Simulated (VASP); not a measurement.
TaTc: equation of state with r2SCAN

The system is TaTc.

```
CELL_PARAMETERS angstrom
3.17200 0.00000 0.00000
0.00000 3.17200 0.00000
0.00000 0.00000 3.17200
ATOMIC_POSITIONS crystal
Ta 0.00000 0.00000 0.00000
Tc 0.50000 0.50000 0.50000
```

```json
{
 "Program": "VASP 6.6.1",
 "Task": "equation of state",
 "Functional": "r2SCAN",
 "Potentials or basis": "VASP PAW PBE potentials, release 64 (Ta_pv, Tc_pv)",
 "Cutoff": "520 eV",
 "k mesh": "8 × 8 × 8",
 "Occupations": "fermi-dirac, width 0.05 eV",
 "Spin": "no spin polarisation",
 "Further INCAR settings": "ALGO = Normal; EDIFF = 1e-07"
}
```

```
Equilibrium volume                      : 16.00 Å³/atom
Bulk modulus                            : 274 GPa
Pressure derivative of the bulk modulus : 4.3
```

Energy against volume, from the lowest point:
```
volume (Å³/atom)  energy (meV/atom)
          15.000              60.27
          15.319              26.99
          15.639               7.34
          15.958               0.00
          16.277               3.80
          16.596              17.51
          16.915              40.15
```

All runs of the series together: 5.2 min on 1 thread of Intel(R) Xeon(R) Platinum 8488C (Sapphire Rapids) (shared host).

Caveat: the PAW data sets were made with another functional, which shifts forces and pressure a little. The run has no spin-orbit coupling, so splittings on Ta are missing.
